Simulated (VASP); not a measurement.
# Sc7B16 (a cell with a defect) in VASP: a series of runs

The runs below take Sc7B16 (a cell with a defect) through single point, with PBE.

Program: VASP 6.6.1. These are calculated values, not measurements. Logs are shortened: lines on timing, memory, paths and dates and some standing lists are left out, and cuts for length are marked.

### 1 The structure

The cell holds a defect, 23 atoms: a = 6.311 Å, b = 6.311 Å, c = 7.052 Å, α = 90.00°, β = 90.00°, γ = 60.00°.

### 2 Single point, PBE

Contents of INCAR:

```
SYSTEM = Sc7B16
ALGO = Fast
EDIFF = 1E-6
ENCUT = 520
GGA = PE
ISIF = 2
ISMEAR = 0
LASPH = .True.
LCHARG = .True.
LELF = .True.
LREAL = Auto
LVHAR = .True.
LWAVE = .False.
NBANDS = 80
NELM = 100
PREC = Accurate
SIGMA = 0.1
```

Contents of KPOINTS:

```
k-points
0
Gamma
  3 3 2
  0 0 0
```

Contents of POSCAR:

```
Sc7B16
1.0
    3.1552520000      5.4650580000      0.0000000000
   -3.1552520000      5.4650580000      0.0000000000
    0.0000000000      0.0000000000      7.0517380000
Sc B
7 16
Direct
   -0.0004771908      0.0005071997      0.0008355387
   -0.0004752888      0.5005230467      0.0008349715
   -0.0004797784      0.5005172894      0.5008300081
    0.4995317770      0.0005209214      0.0008260375
    0.4995057570      0.0005275455      0.5008256121
    0.4995292327      0.5004996782      0.0008203651
    0.4995060889      0.5005345329      0.5008281646
    0.1650907951      0.1660980047      0.2458023823
    0.3328669743      0.3338494631      0.2547292597
    0.1650779672      0.1660991218      0.7558504017
    0.3328472229      0.3338582357      0.7469375635
    0.1651107782      0.6693522778      0.2457886269
    0.3306679867      0.8349491028      0.2458036586
    0.1650886306      0.6693773531      0.7558481328
    0.3306719077      0.8349504883      0.7558628809
    0.6683835089      0.1660974792      0.2458182649
    0.8339432721      0.3316778429      0.2458107491
    0.6683578615      0.1661057435      0.7558438785
    0.8339621147      0.3316516812      0.7558359372
    0.6661934003      0.6671847633      0.2547122426
    0.8339382889      0.8349356736      0.2458086219
    0.6661919807      0.6671874638      0.7469375635
    0.8339467485      0.8349434993      0.7558438785
```

Potentials or basis: VASP PAW PBE potentials, release 64 (Sc_sv, B).

Command:

```sh
$ cat potpaw_PBE.64/Sc_sv/POTCAR potpaw_PBE.64/B/POTCAR > POTCAR
$ mpirun -np 1 vasp_std > vasp.out
```

OUTCAR:

```text
SYSTEM = Sc7B16
   EDIFF = 1E-6
   ENCUT = 520
   GGA = PE
   ISIF = 2
   ISMEAR = 0
   LASPH = .True.
   LREAL = Auto
   NELM = 100
   PREC = Accurate

 ion  position               nearest neighbor table
   1  1.000  0.001  0.001-  12 2.50  13 2.50  14 2.50  15 2.50   8 2.50  16 2.50  21 2.50  10 2.50
                            23 2.50  17 2.50  19 2.50  18 2.50   2 3.16   4 3.16   6 3.16   6 3.16
   2  1.000  0.501  0.001-  12 2.51  21 2.51   8 2.51  17 2.51  14 2.51  10 2.51  23 2.51  19 2.52
                            20 2.55  11 2.55  22 2.55   9 2.55   1 3.16   6 3.16   4 3.16   4 3.16
   3  1.000  0.501  0.501-  11 2.52  22 2.52   9 2.52  20 2.52  19 2.56  17 2.56  23 2.56  10 2.56
                            21 2.56  14 2.56   8 2.56  12 2.56   5 3.16   7 3.16   7 3.16   5 3.16
   4  0.500  0.001  0.001-  21 2.51  15 2.51  18 2.51  23 2.51  13 2.51   8 2.51  16 2.51  10 2.52
                            20 2.55  22 2.55  11 2.55   9 2.55   6 3.16   1 3.16   2 3.16   2 3.16
   5  0.500  0.001  0.501-   9 2.52  11 2.52  22 2.52  20 2.52  13 2.56   8 2.56  18 2.56  21 2.56
                            16 2.56  15 2.56  10 2.56  23 2.56   3 3.16   7 3.16   7 3.16   3 3.16
   6  0.500  0.500  0.001-  18 2.51  12 2.51  15 2.51  16 2.51  17 2.51  14 2.51  19 2.51  13 2.52
                            11 2.55   9 2.55  22 2.55  20 2.55   4 3.16   2 3.16   1 3.16   1 3.16
   7  0.500  0.501  0.501-   9 2.52  11 2.52  22 2.52  20 2.52  14 2.56  12 2.56  13 2.56  18 2.56
                            16 2.56  17 2.56  15 2.56  19 2.56   5 3.16   3 3.16   3 3.16   5 3.16
   8  0.165  0.166  0.246-  17 1.81  13 1.81   9 1.83   1 2.50   2 2.51   4 2.51   5 2.56   3 2.56
[... 23 lines left out ...]
  20  0.666  0.667  0.255-  21 1.83  17 1.83  13 1.83   3 2.52   7 2.52   5 2.52   2 2.55   4 2.55
                             6 2.55
  21  0.834  0.835  0.246-  16 1.81  12 1.81  20 1.83   1 2.50   2 2.51   4 2.51   3 2.56   5 2.56

  22  0.666  0.667  0.747-  23 1.83  15 1.83  19 1.83   3 2.52   7 2.52   5 2.52   4 2.55   6 2.55
                             2 2.55
  23  0.834  0.835  0.756-  14 1.81  18 1.81  22 1.83   1 2.50   4 2.51   2 2.51   3 2.56   5 2.56

  LATTYP: Found a hexagonal cell.
 ALAT       =     6.3105050612
 C/A-ratio  =     1.1174601607

  Lattice vectors:

 A1 = (   3.1552520000,  -5.4650580000,   0.0000000000)
 A2 = (   3.1552520000,   5.4650580000,   0.0000000000)
 A3 = (   0.0000000000,   0.0000000000,   7.0517380000)

Analysis of symmetry for initial positions (statically):
=====================================================================
 Subroutine PRICEL returns:
 Original cell was already a primitive cell.

 Routine SETGRP: Setting up the symmetry group for a
 hexagonal supercell.

 Subroutine GETGRP returns: Found  1 space group operations
 (whereof  1 operations were pure point group operations)
 out of a pool of 24 trial point group operations.

The static configuration has the point symmetry C_1 .

Analysis of symmetry for dynamics (positions and initial velocities):
=====================================================================
 Subroutine PRICEL returns:
 Original cell was already a primitive cell.

 Routine SETGRP: Setting up the symmetry group for a
 hexagonal supercell.

 Subroutine GETGRP returns: Found  1 space group operations
 (whereof  1 operations were pure point group operations)
 out of a pool of 24 trial point group operations.

The dynamic configuration has the point symmetry C_1 .

 Subroutine INISYM returns: Found  1 space group operations
 (whereof  1 operations are pure point group operations),
 and found     1 'primitive' translations

----------------------------------------------------------------------------------------

                                     Primitive cell

  volume of cell :     243.1952

  direct lattice vectors                    reciprocal lattice vectors
     3.155252000  5.465058000  0.000000000     0.158465948  0.091490337  0.000000000
    -3.155252000  5.465058000  0.000000000    -0.158465948  0.091490337  0.000000000
     0.000000000  0.000000000  7.051738000     0.000000000  0.000000000  0.141809012

  length of vectors
     6.310505061  6.310505061  7.051738000     0.182980705  0.182980705  0.141809012

  position of ions in fractional coordinates (direct lattice)
     0.999522809  0.000507200  0.000835539
     0.999524711  0.500523047  0.000834971
     0.999520222  0.500517289  0.500830008
     0.499531777  0.000520921  0.000826037
     0.499505757  0.000527545  0.500825612
     0.499529233  0.500499678  0.000820365
[... 15 lines left out ...]
     0.666191981  0.667187464  0.746937563
     0.833946748  0.834943499  0.755843879

  ion indices of the primitive-cell ions
   primitive index   ion index
                 1           1
                 2           2
                 3           3
                 4           4
                 5           5
                 6           6
[... 15 lines left out ...]
                22          22
                23          23

----------------------------------------------------------------------------------------

 KPOINTS: k-points

Automatic generation of k-mesh.
 Grid dimensions read from file:
 generate k-points for:    3    3    2

 Generating k-lattice:

  Cartesian coordinates                     Fractional coordinates (reciprocal lattice)
     0.052821983  0.030496779  0.000000000     0.333333333  0.000000000  0.000000000
    -0.052821983  0.030496779  0.000000000     0.000000000  0.333333333  0.000000000
     0.000000000  0.000000000  0.070904506     0.000000000  0.000000000  0.500000000

  Length of vectors
     0.060993568  0.060993568  0.070904506

  Shift w.r.t. Gamma in fractional coordinates (k-lattice)
     0.000000000  0.000000000  0.000000000

 Subroutine IBZKPT returns following result:
 ===========================================

 Found     10 irreducible k-points:

 Following reciprocal coordinates:
            Coordinates               Weight
  0.000000  0.000000  0.000000      1.000000
  0.333333  0.000000  0.000000      2.000000
  0.333333  0.333333  0.000000      2.000000
  0.000000  0.333333  0.000000      2.000000
 -0.333333  0.333333  0.000000      2.000000
  0.000000  0.000000  0.500000      1.000000
  0.333333  0.000000  0.500000      2.000000
  0.333333  0.333333  0.500000      2.000000
  0.000000  0.333333  0.500000      2.000000
 -0.333333  0.333333  0.500000      2.000000
   k-points           NKPTS =     10   k-points in BZ     NKDIM =     10   number of bands    NBANDS=     80
   number of dos      NEDOS =    301   number of ions     NIONS =     23
   total plane-waves  NPLWV = 124416
   dimension x,y,z NGX =    48 NGY =   48 NGZ =   54
   dimension x,y,z NGXF=    96 NGYF=   96 NGZF=  108
   ions per type =               7  16
   NGX,Y,Z   is equivalent  to a cutoff of  12.65, 12.65, 12.73 a.u.
   NGXF,Y,Z  is equivalent  to a cutoff of  25.29, 25.29, 25.46 a.u.
 SYSTEM =  Sc7B16
   PREC   = accura    normal or accurate (medium, high low for compatibility)
   ISTART =      0    job   : 0-new  1-cont  2-samecut
   ICHARG =      2    charge: 1-file 2-atom 10-const
   ISPIN  =      1    spin polarized calculation?
   LNONCOLLINEAR =      F non collinear calculations
   LSORBIT =      F    spin-orbit coupling
   LASPH  =      T    aspherical Exc in radial PAW
   ENCUT  =  520.0 eV  38.22 Ry    6.18 a.u.  11.73 11.73 13.11*2*pi/ulx,y,z
   NELM   =    100;   NELMIN=  2; NELMDL= -5     # of ELM steps
   EDIFF  = 0.1E-05   stopping-criterion for ELM
   LREAL  =      T    real-space projection
   EDIFFG = 0.1E-04   stopping-criterion for IOM
   NSW    =      0    number of steps for IOM
   IBRION =     -1    ionic relax: 0-MD 1-quasi-New 2-CG
   NFREE  =      0    steps in history (QN), initial steepest desc. (CG)
   ISIF   =      2    stress and relaxation
   ISYM   =      2    0-nonsym 1-usesym 2-fastsym
   POTIM  = 0.5000    time-step for ionic-motion
   TEBEG  =    0.0;   TEEND  =   0.0 temperature during run
   PSTRESS=    0.0 pullay stress
   NELECT =     125.0000    total number of electrons
   NUPDOWN=      -1.0000    fix difference up-down
   EMIN   =  10.00;   EMAX   =-10.00  energy-range for DOS
   EFERMI =   0.00;   METHOD = LEGACY
   ISMEAR =     0;   SIGMA  =   0.10  broadening in eV -4-tet -1-fermi 0-gaus
   EFERMI_NEDOS =   21; number of points for ismear=-14 and -15
   IALGO  =     68    algorithm
   IMIX   =      4    mixing-type and parameters
     AMIX     =   0.40;   BMIX     =  1.00
     AMIX_MAG =   1.60;   BMIX_MAG =  1.00
  volume/ion in A,a.u.               =      10.57        71.35
  Fermi-wavevector in a.u.,A,eV,Ry     =   1.311374  2.478137 23.397956  1.719701
  Thomas-Fermi vector in A             =   2.441840
   LORBIT       =      0    0 simple, 1 ext, 2 COOP (PROOUT), +10 PAW based schemes
   GGA     = PE    functional components
   LHFCALC =     F    Hartree Fock is set to
   AEXX    =    0.0000 exact exchange contribution
   IVDW    =     0    specifies the selected vdW correction
   LEPSILON=     F    determine dielectric tensor
   LRPA    =     F    only Hartree local field effects (RPA)
 non-spin polarized calculation
 RMM-DIIS sequential band-by-band and
 Gauss-broadening in eV      SIGMA  =   0.10
  energy-cutoff  :      520.00
  volume of cell :      243.20
 maximum number of plane-waves:      6602
   NGX = 23   NGY = 23   NGZ = 27

 number of electron     125.0000010 magnetization

 Free energy of the ion-electron system (eV)
  ---------------------------------------------------
  ext. energy  EPLUGINS =         0.00000000
  ---------------------------------------------------
  free energy    TOTEN  =      -165.77256698 eV

  energy without entropy =     -165.75653971  energy(sigma->0) =     -165.76455334

 E-fermi :   5.0365     XC(G=0): -11.4575

 val. band max:        4.9675486160   @ k =   0.3333   0.0000   0.0000
 cond. band min:       5.1875953900   @ k =   0.0000   0.3333   0.0000
 fundamental gap:      0.2200467739
 Fermi energy:         5.0364913200

 k-point     1 :       0.0000    0.0000    0.0000
  band No.  band energies     occupation
      1     -43.4244      2.00000
      2     -43.3759      2.00000
      3     -43.3759      2.00000
      4     -43.0785      2.00000
      5     -43.0204      2.00000
      6     -43.0203      2.00000
[... 759 lines left out ...]
     73       7.8678      0.00000
     74       8.2227      0.00000
 [bands above 74 left out]

------------------------ aborting loop because EDIFF is reached ----------------------------------------

  FORCE on cell =-STRESS in cart. coord.  units (eV):
  Direction    XX          YY          ZZ          XY          YZ          ZX
  --------------------------------------------------------------------------------------
  -------------------------------------------------------------------------------------
  Total       -9.0518207     -9.0460341      1.3958221      0.0000626     -0.0006241      0.0006589
  in kB      -59.6336699    -59.5955474      9.1957181      0.0004125     -0.0041115      0.0043411
  external PRESSURE =     -36.6778331 kB  Pullay stress =       0.0000000 kB

 VOLUME and BASIS-vectors are now :
 -----------------------------------------------------------------------------
  energy-cutoff  :      520.00
  volume of cell :      243.20
      direct lattice vectors                 reciprocal lattice vectors
     3.155252000  5.465058000  0.000000000     0.158465948  0.091490337  0.000000000
    -3.155252000  5.465058000  0.000000000    -0.158465948  0.091490337  0.000000000
     0.000000000  0.000000000  7.051738000     0.000000000  0.000000000  0.141809012

 POSITION                                       TOTAL-FORCE (eV/Angst)
 -----------------------------------------------------------------------------------
      3.15215      5.46522      0.00589        -0.000777      0.000705      0.000485
      1.57448      8.19785      0.00589        -0.000222     -0.000542      0.000338
      1.57448      8.19779      3.53172        -0.000329      0.000233      0.000537
      1.57451      2.73282      0.00583        -0.000941     -0.000906      0.000800
      1.57440      2.73271      3.53169         0.000439      0.000280      0.000915
     -0.00306      5.46522      0.00578        -0.001434      0.001186      0.001088
[... 15 lines left out ...]
     -0.00314      7.28700      5.26721        -0.000387     -0.000252      0.001318
     -0.00314      9.12058      5.33001         0.000231      0.004467     -0.008472
 -----------------------------------------------------------------------------------
    total drift:                               -0.004279     -0.000391      0.004948

  FREE ENERGIE OF THE ION-ELECTRON SYSTEM (eV)
  ---------------------------------------------------
  free  energy   TOTEN  =      -165.7725669753 eV

  energy  without entropy=     -165.7565397127  energy(sigma->0) =     -165.76455334
```

Wall time 6.6 min (1 thread of Intel Xeon 6975P-C (Granite Rapids), shared host); peak memory 0.4 GiB.

What came out:

* Free energy: -165.7726 eV
* Pressure: -3.7 GPa
* Largest force: 0.010 eV/Å
* Band gap on the k mesh: none (metal or under the smearing width)

Forces in eV/Å, atoms in the order of the input:
```
Sc  -0.001  0.001  0.000
Sc   0.000 -0.001  0.000
Sc   0.000  0.000  0.001
Sc  -0.001 -0.001  0.001
Sc   0.000  0.000  0.001
Sc  -0.001  0.001  0.001
Sc   0.000  0.000  0.001
B    0.001 -0.004  0.008
B    0.000 -0.001 -0.003
B    0.002 -0.003 -0.009
B    0.000  0.000  0.001
B   -0.005  0.002  0.009
B   -0.004 -0.003  0.007
B   -0.003  0.002 -0.008
B   -0.003 -0.003 -0.009
B    0.005  0.002  0.008
B    0.005 -0.003  0.008
B    0.005  0.002 -0.008
B    0.002 -0.002 -0.008
B   -0.001  0.000 -0.001
B    0.000  0.006  0.008
B    0.000  0.000  0.001
B    0.000  0.004 -0.008
```

Stress tensor (GPa, compression positive):
```
-5.96  0.00  0.00
 0.00 -5.96  0.00
 0.00  0.00  0.92
```

Caveat: the k mesh is coarse (spacing up to 0.45 Å⁻¹), so the values aren't converged.

### 3 Single point, PBE

Contents of INCAR:

```
SYSTEM = Sc7B16
PREC = Accurate
ENCUT = 520
EDIFF = 1E-6
ISMEAR = 0
SIGMA = 0.1
LREAL = Auto
LASPH = .TRUE.
NELM = 100
ALGO = Fast
ISIF = 2
LWAVE = .FALSE.
LCHARG = .FALSE.
GGA = PE
NBANDS = 80
```

Contents of KPOINTS:

```
regular mesh
0
G
  3 3 2
  0 0 0
```

Contents of POSCAR:

```
Sc7B16
1.0
    3.1552520000      5.4650580000      0.0000000000
   -3.1552520000      5.4650580000      0.0000000000
    0.0000000000      0.0000000000      7.0517380000
Sc B
7 16
Direct
   -0.0024166433      0.0005022995      0.0008151182
   -0.0032039282      0.5055532171      0.0008144092
   -0.0148806139      0.5314998337      0.5008148346
    0.4998735471      0.0005463935      0.0008149764
    0.3807034590      0.0005005465      0.5008148346
    0.5017606629      0.4954613245      0.0008144092
    0.5161534249      0.4695517588      0.5008148346
    0.1591085078      0.1767695378      0.2267714711
    0.3328991348      0.3325267399      0.2515670605
    0.1591088917      0.1767689709      0.7748577727
    0.3328990434      0.3325266484      0.7500624669
    0.1675076563      0.6689531827      0.2476337039
    0.3353575721      0.8242583002      0.2267659405
    0.1675076563      0.6689531827      0.7539959652
    0.3353566213      0.8242592510      0.7748634450
    0.6678518426      0.1637263401      0.2421415827
    0.8359485068      0.3320797191      0.2476003788
    0.6678527509      0.1637259807      0.7594878029
    0.8359485068      0.3320797191      0.7540291486
    0.6649088828      0.6685060599      0.2515196963
    0.8310608673      0.8373104473      0.2421342086
    0.6649088828      0.6685060599      0.7501099729
    0.8310607088      0.8373106058      0.7594948933
```

Potentials or basis: VASP PAW PBE potentials, release 64 (Sc_sv, B).

Command:

```sh
$ cat potpaw_PBE.64/Sc_sv/POTCAR potpaw_PBE.64/B/POTCAR > POTCAR
$ mpirun -np 1 vasp_std > vasp.out
```

It took 8.8 min on 1 thread of Intel Xeon 6975P-C (Granite Rapids), shared host; peak memory 0.41 GiB.

Results (log left out):

* Free energy: -164.3191 eV
* Pressure: -1.9 GPa
* Largest force: 2.612 eV/Å
* Band gap on the k mesh: none (metal or under the smearing width)

Forces on the atoms (eV/Å):
```
Sc  -0.094 -0.160  0.000
Sc  -0.005 -0.144  0.000
Sc   0.123 -0.152  0.000
Sc  -0.045 -0.083  0.000
Sc   1.305  2.262  0.000
Sc  -0.120 -0.067  0.000
Sc  -0.194  0.026  0.000
B    0.030 -0.206  0.206
B   -0.071 -0.067  0.031
B    0.030 -0.206 -0.206
B   -0.071 -0.067 -0.031
B   -0.041 -0.110 -0.061
B   -0.192 -0.076  0.206
B   -0.041 -0.110  0.061
B   -0.192 -0.076 -0.206
B   -0.042 -0.106  0.095
B   -0.075 -0.091 -0.060
B   -0.042 -0.106 -0.095
B   -0.075 -0.091  0.060
B   -0.022 -0.095  0.033
B   -0.071 -0.091  0.096
B   -0.022 -0.095 -0.033
B   -0.071 -0.091 -0.096
```

Stress tensor (GPa, compression positive):
```
-5.48 -0.68  0.00
-0.68 -6.26  0.00
 0.00  0.00  6.15
```

Levels at points of the mesh, in eV from the Fermi level:
| k point | band 59 | band 60 | band 61 | band 62 | band 63 | band 64 | band 65 | band 66 | band 67 | band 68 |
| --- | --- | --- | --- | --- | --- | --- | --- | --- | --- | --- |
| (0.00, 0.00, 0.00) | -0.95 | -0.66 | -0.65 | -0.21 | 0.41 | 0.56 | 0.60 | 0.66 | 1.16 | 1.91 |
| (0.00, 0.00, 0.50) | -0.61 | -0.51 | -0.48 | -0.33 | -0.27 | 0.09 | 0.63 | 1.17 | 1.97 | 2.13 |

Caveat: the k mesh is coarse (spacing up to 0.45 Å⁻¹), so the values aren't converged.
